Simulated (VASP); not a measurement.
# CaH12Cl2O6 (P321) in VASP: notebook

Runs on CaH12Cl2O6. Level: PBE. Tasks: electric field gradients.

Everything below comes from runs of VASP 6.6.1. Logs are shortened: lines on timing, memory, paths and dates and some standing lists are left out, and cuts for length are marked.

### 1 The cell of the first run

The structure is trigonal, space group P321 (No. 150). The conventional cell has a = 7.876 Å, b = 7.876 Å, c = 3.954 Å, α = 90.00°, β = 90.00°, γ = 120.00°. Ca (site symmetry 32) has 9 O at 2.45 to 2.60 Å and 18 H at 3.08 to 3.17 Å within 3.2 Å. Within 1.3 Å of H (site symmetry 1) lie 1 O at 0.99 Å. Within 1.3 Å of H (site symmetry 1) lie 1 O at 0.98 Å. Cl (site symmetry 3) has 6 H at 2.19 to 2.27 Å within 2.9 Å. Within 1.3 Å of O (site symmetry 2) lie 2 H at 0.99 Å. Within 1.3 Å of O (site symmetry 2) lie 2 H at 0.98 Å.

### 2 Electric field gradients, PBE

INCAR reads:

```
SYSTEM = CaH12Cl2O6
PREC     = Accurate       ! precision mode
ENCUT    = 520            ! plane-wave cutoff, eV
EDIFF    = 1E-8           ! SCF threshold, eV
ISMEAR   = 0              ! smearing method
SIGMA    = 0.01           ! smearing width, eV
LREAL    = Auto         
LASPH    = .TRUE.         ! aspherical terms in the spheres
NELM     = 100            ! most SCF steps
ALGO     = Fast           ! electronic algorithm
ISIF     = 2              ! what is computed and relaxed
LWAVE    = .FALSE.        ! write WAVECAR
LCHARG   = .FALSE.        ! write CHGCAR
GGA      = PE             ! functional
LEFG     = .TRUE.       
NBANDS   = 99             ! bands
```

KPOINTS reads:

```
Automatic mesh
0
G
  3 3 3
  0 0 0
```

POSCAR reads:

```
CaH12Cl2O6
1.0
    7.8760000000      0.0000000000      0.0000000000
   -3.9380000000      6.8208160802      0.0000000000
    0.0000000000      0.0000000000      7.9080000000
Ca H Cl O
2 24 4 12
Direct
    0.0000000000      0.0000000000      0.0000000000
    0.0000000000      0.0000000000      0.5000000000
    0.7654298970      0.1137086600      0.2591100146
    0.7654298970      0.1137086600      0.7591100146
    0.8862913400      0.6517212369      0.2591100146
    0.8862913400      0.6517212369      0.7591100146
    0.3482787631      0.2345701030      0.2591100146
    0.3482787631      0.2345701030      0.7591100146
    0.1137086600      0.7654298970      0.2408899854
    0.1137086600      0.7654298970      0.7408899854
    0.6517212369      0.8862913400      0.2408899854
    0.6517212369      0.8862913400      0.7408899854
    0.2345701030      0.3482787631      0.2408899854
    0.2345701030      0.3482787631      0.7408899854
    0.4359200379      0.1003462459      0.0495818800
    0.4359200379      0.1003462459      0.5495818800
    0.8996537541      0.3355737919      0.0495818800
    0.8996537541      0.3355737919      0.5495818800
    0.6644262081      0.5640799621      0.0495818800
    0.6644262081      0.5640799621      0.5495818800
    0.1003462459      0.4359200379      0.4504181200
    0.1003462459      0.4359200379      0.9504181200
    0.3355737919      0.8996537541      0.4504181200
    0.3355737919      0.8996537541      0.9504181200
    0.5640799621      0.6644262081      0.4504181200
    0.5640799621      0.6644262081      0.9504181200
    0.6666666667      0.3333333333      0.2014912978
    0.6666666667      0.3333333333      0.7014912978
    0.3333333333      0.6666666667      0.2985087022
    0.3333333333      0.6666666667      0.7985087022
    0.7851820714      0.0000000000      0.2500000000
    0.7851820714      0.0000000000      0.7500000000
    0.0000000000      0.7851820714      0.2500000000
    0.0000000000      0.7851820714      0.7500000000
    0.2148179286      0.2148179286      0.2500000000
    0.2148179286      0.2148179286      0.7500000000
    0.3110347063      0.0000000000      0.0000000000
    0.3110347063      0.0000000000      0.5000000000
    0.0000000000      0.3110347063      0.0000000000
    0.0000000000      0.3110347063      0.5000000000
    0.6889652937      0.6889652937      0.0000000000
    0.6889652937      0.6889652937      0.5000000000
```

Potentials or basis: VASP PAW PBE potentials, release 64 (Ca_sv, H, Cl, O).

On the command line:

```console
$ cat potpaw_PBE.64/Ca_sv/POTCAR potpaw_PBE.64/H/POTCAR potpaw_PBE.64/Cl/POTCAR potpaw_PBE.64/O/POTCAR > POTCAR
$ mpirun -np 1 vasp_std > vasp.out
```

OUTCAR:

```text
SYSTEM = CaH12Cl2O6
   PREC = Accurate
   ENCUT = 520
   EDIFF = 1E-8
   ISMEAR = 0
   LREAL = Auto
   LASPH = .TRUE.
   NELM = 100
   ISIF = 2
   GGA = PE

 ion  position               nearest neighbor table
   1  0.000  0.000  0.000-  39 2.45  41 2.45  37 2.45
   2  0.000  0.000  0.500-  40 2.45  42 2.45  38 2.45
   3  0.765  0.114  0.259-  31 0.99
   4  0.765  0.114  0.759-  32 0.99
   5  0.886  0.652  0.259-  33 0.99
   6  0.886  0.652  0.759-  34 0.99
   7  0.348  0.235  0.259-  35 0.99
   8  0.348  0.235  0.759-  36 0.99
[... 41 lines left out ...]
 A1 = (   7.8760000000,   0.0000000000,   0.0000000000)
 A2 = (  -3.9380000000,   6.8208160802,   0.0000000000)
 A3 = (   0.0000000000,   0.0000000000,   7.9080000000)

Analysis of symmetry for initial positions (statically):
=====================================================================
 Subroutine PRICEL returns following result:

  LATTYP: Found a hexagonal cell.
 ALAT       =     7.8760000000
 C/A-ratio  =     0.5020314881

  Lattice vectors:

 A1 = (   7.8760000000,   0.0000000000,   0.0000000000)
 A2 = (  -3.9380000000,   6.8208160802,   0.0000000000)
 A3 = (   0.0000000000,   0.0000000000,   3.9540000000)

   2 primitive cells build up your supercell.

 Routine SETGRP: Setting up the symmetry group for a
 hexagonal supercell.

 Subroutine GETGRP returns: Found  6 space group operations
 (whereof  6 operations were pure point group operations)
 out of a pool of 24 trial point group operations.

The static configuration has the point symmetry D_3 .

Analysis of symmetry for dynamics (positions and initial velocities):
=====================================================================
 Subroutine PRICEL returns following result:

  LATTYP: Found a hexagonal cell.
 ALAT       =     7.8760000000
 C/A-ratio  =     0.5020314881

  Lattice vectors:

 A1 = (   7.8760000000,   0.0000000000,   0.0000000000)
 A2 = (  -3.9380000000,   6.8208160802,   0.0000000000)
 A3 = (   0.0000000000,   0.0000000000,   3.9540000000)

   2 primitive cells build up your supercell.
[... 791 lines left out ...]
     83       6.5515      0.00000
     84       6.6297      0.00000
 [bands above 84 left out]

------------------------ aborting loop because EDIFF is reached ----------------------------------------

  FORCE on cell =-STRESS in cart. coord.  units (eV):
  Direction    XX          YY          ZZ          XY          YZ          ZX
  --------------------------------------------------------------------------------------
  -------------------------------------------------------------------------------------
  Total        1.9477784      1.9477784      2.1354978      0.0000000      0.0000000     -0.0000000
  in kB        7.3458391      7.3458391      8.0538030      0.0000000      0.0000000     -0.0000000
  external PRESSURE =       7.5818271 kB  Pullay stress =       0.0000000 kB

 VOLUME and BASIS-vectors are now :
 -----------------------------------------------------------------------------
  energy-cutoff  :      520.00
  volume of cell :      424.82
      direct lattice vectors                 reciprocal lattice vectors
     7.876000000  0.000000000  0.000000000     0.126968004  0.073305011  0.000000000
    -3.938000000  6.820816080  0.000000000     0.000000000  0.146610023  0.000000000
     0.000000000  0.000000000  7.908000000     0.000000000  0.000000000  0.126454224

 POSITION                                       TOTAL-FORCE (eV/Angst)
 -----------------------------------------------------------------------------------
      0.00000      0.00000      0.00000        -0.000000     -0.000000      0.000000
      0.00000      0.00000      3.95400        -0.000000     -0.000000      0.000000
      5.58074      0.77559      2.04904        -0.021709      0.079862      0.010961
      5.58074      0.77559      6.00304        -0.021709      0.079862      0.010961
      4.41395      4.44527      2.04904        -0.058308     -0.058732      0.010961
      4.41395      4.44527      6.00304        -0.058308     -0.058732      0.010961
[... 34 lines left out ...]
      2.71315      4.69931      0.00000         0.017983      0.031147      0.000000
      2.71315      4.69931      3.95400         0.017983      0.031147      0.000000
 -----------------------------------------------------------------------------------
    total drift:                                0.000002      0.000004     -0.000000

  FREE ENERGIE OF THE ION-ELECTRON SYSTEM (eV)
  ---------------------------------------------------
  free  energy   TOTEN  =      -203.5016259846 eV

  energy  without entropy=     -203.5016259846  energy(sigma->0) =     -203.50162598

 Electric field gradients (V/A^2)
---------------------------------------------------------------------
 ion       V_xx      V_yy      V_zz      V_xy      V_xz      V_yz
---------------------------------------------------------------------
   1      -2.362    -2.364     4.726    -0.001    -0.000     0.000
   2      -2.362    -2.364     4.726    -0.001    -0.000     0.000
   3       2.079    17.352   -19.432   -24.503    -2.577     3.319
   4       2.079    17.352   -19.432   -24.503    -2.577     3.319
   5      -7.684    27.117   -19.433    18.866    -1.586    -3.891
   6      -7.684    27.117   -19.433    18.866    -1.586    -3.891
[... 34 lines left out ...]
  41      49.585    30.800   -80.385   -16.268   100.852   -58.227
  42      49.585    30.800   -80.385   -16.268   100.852   -58.227
---------------------------------------------------------------------

 Electric field gradients after diagonalization (V/A^2)
 (convention: |V_zz| > |V_xx| > |V_yy|)
----------------------------------------------------------------------
 ion       V_xx      V_yy      V_zz     asymmetry (V_yy - V_xx)/ V_zz
----------------------------------------------------------------------
   1      -2.365    -2.362     4.726       0.001
   2      -2.365    -2.362     4.726       0.001
   3     -19.755   -15.947    35.701       0.107
   4     -19.755   -15.947    35.701       0.107
   5     -19.756   -15.946    35.702       0.107
   6     -19.756   -15.946    35.702       0.107
[... 34 lines left out ...]
  41     125.005    21.408  -146.413       0.708
  42     125.005    21.408  -146.413       0.708
----------------------------------------------------------------------

           NMR quadrupolar parameters

 Cq : quadrupolar parameter    Cq=e*Q*V_zz/h
 eta: asymmetry parameters     (V_yy - V_xx)/ V_zz
 Q  : nuclear electric quadrupole moment in mb (millibarn)
----------------------------------------------------------------------
 ion       Cq(MHz)       eta       Q (mb)
----------------------------------------------------------------------
   1       0.011       0.001       1.000
   2       0.011       0.001       1.000
   3       0.086       0.107       1.000
   4       0.086       0.107       1.000
   5       0.086       0.107       1.000
   6       0.086       0.107       1.000
[... 34 lines left out ...]
  41      -0.354       0.708       1.000
  42      -0.354       0.708       1.000
----------------------------------------------------------------------
```

It took 21 min on 1 thread of Intel Xeon 6975P-C (Granite Rapids), shared host; peak memory 0.6 GiB.

Results:

| Item | Value |
| --- | --- |
| Free energy | -203.5016 eV |
| Pressure | 0.8 GPa |
| Largest force | 0.089 eV/Å |
| Band gap on the k mesh | 5.00 eV |
| Largest electric field gradient by atom | Ca +4.7; H +35.7, +35.8 (each value once); Cl -31.3; O -132.0, -146.4 (each value once) V/Å² |

Forces in eV/Å, atoms in the order of the input:
```
Ca   0.000  0.000  0.000
Ca   0.000  0.000  0.000
H   -0.022  0.080  0.011
H   -0.022  0.080  0.011
H   -0.058 -0.059  0.011
H   -0.058 -0.059  0.011
H    0.080 -0.021  0.011
H    0.080 -0.021  0.011
H    0.080  0.021 -0.011
H    0.080  0.021 -0.011
H   -0.022 -0.080 -0.011
H   -0.022 -0.080 -0.011
H   -0.058  0.059 -0.011
H   -0.058  0.059 -0.011
H    0.027  0.074  0.043
H    0.027  0.074  0.043
H   -0.078 -0.013  0.043
H   -0.078 -0.013  0.043
H    0.050 -0.060  0.043
H    0.050 -0.060  0.043
H    0.050  0.060 -0.043
H    0.050  0.060 -0.043
H    0.027 -0.074 -0.043
H    0.027 -0.074 -0.043
H   -0.078  0.013 -0.043
H   -0.078  0.013 -0.043
Cl   0.000  0.000  0.001
Cl   0.000  0.000  0.001
Cl   0.000  0.000 -0.001
Cl   0.000  0.000 -0.001
O    0.032  0.000  0.000
O    0.032  0.000  0.000
O   -0.016  0.028  0.000
O   -0.016  0.028  0.000
O   -0.016 -0.028  0.000
O   -0.016 -0.028  0.000
O   -0.036  0.000  0.000
O   -0.036  0.000  0.000
O    0.018 -0.031  0.000
O    0.018 -0.031  0.000
O    0.018  0.031  0.000
O    0.018  0.031  0.000
```

Levels at points of the mesh, in eV from the valence-band top:
| k point | band 68 | band 69 | band 70 | band 71 | band 72 | band 73 | band 74 | band 75 | band 76 | band 77 |
| --- | --- | --- | --- | --- | --- | --- | --- | --- | --- | --- |
| (0.00, 0.00, 0.00) | -0.42 | -0.40 | -0.40 | -0.13 | 0.00 | 5.00 | 7.07 | 7.07 | 7.47 | 7.47 |

Electric field gradients, principal values (V/Å²):
| atom | least | middle | greatest (by size) |
| --- | --- | --- | --- |
| 1 Ca | -2.362 | -2.365 | 4.726 |
| 2 Ca | -2.362 | -2.365 | 4.726 |
| 3 H | -15.947 | -19.755 | 35.701 |
| 4 H | -15.947 | -19.755 | 35.701 |
| 5 H | -15.946 | -19.756 | 35.702 |
| 6 H | -15.946 | -19.756 | 35.702 |
| 7 H | -15.946 | -19.754 | 35.700 |
| 8 H | -15.946 | -19.754 | 35.700 |
| 9 H | -15.947 | -19.755 | 35.701 |
| 10 H | -15.947 | -19.755 | 35.701 |
| 11 H | -15.946 | -19.756 | 35.702 |
| 12 H | -15.946 | -19.756 | 35.702 |
| 13 H | -15.946 | -19.754 | 35.700 |
| 14 H | -15.946 | -19.754 | 35.700 |
| 15 H | -15.358 | -20.438 | 35.795 |
| 16 H | -15.358 | -20.438 | 35.795 |
| 17 H | -15.358 | -20.438 | 35.797 |
| 18 H | -15.358 | -20.438 | 35.797 |
| 19 H | -15.358 | -20.439 | 35.797 |
| 20 H | -15.358 | -20.439 | 35.797 |
| 21 H | -15.358 | -20.438 | 35.795 |
| 22 H | -15.358 | -20.438 | 35.795 |
| 23 H | -15.358 | -20.438 | 35.797 |
| 24 H | -15.358 | -20.438 | 35.797 |
| 25 H | -15.358 | -20.439 | 35.797 |
| 26 H | -15.358 | -20.439 | 35.797 |
| 27 Cl | 15.648 | 15.649 | -31.297 |
| 28 Cl | 15.648 | 15.649 | -31.297 |
| 29 Cl | 15.648 | 15.649 | -31.297 |
| 30 Cl | 15.648 | 15.649 | -31.297 |
| 31 O | 14.771 | 117.278 | -132.049 |
| 32 O | 14.771 | 117.278 | -132.049 |
| 33 O | 14.771 | 117.278 | -132.049 |
| 34 O | 14.771 | 117.278 | -132.049 |
| 35 O | 14.769 | 117.279 | -132.049 |
| 36 O | 14.769 | 117.279 | -132.049 |
| 37 O | 21.410 | 125.003 | -146.413 |
| 38 O | 21.410 | 125.003 | -146.413 |
| 39 O | 21.410 | 125.003 | -146.413 |
| 40 O | 21.410 | 125.003 | -146.413 |
| 41 O | 21.408 | 125.005 | -146.413 |
| 42 O | 21.408 | 125.005 | -146.413 |

Caveat: without QUAD_EFG the Cq values of the log hold for a quadrupole moment of 1 mb, not for the nuclei.

(Continued in part 2 of 2.)
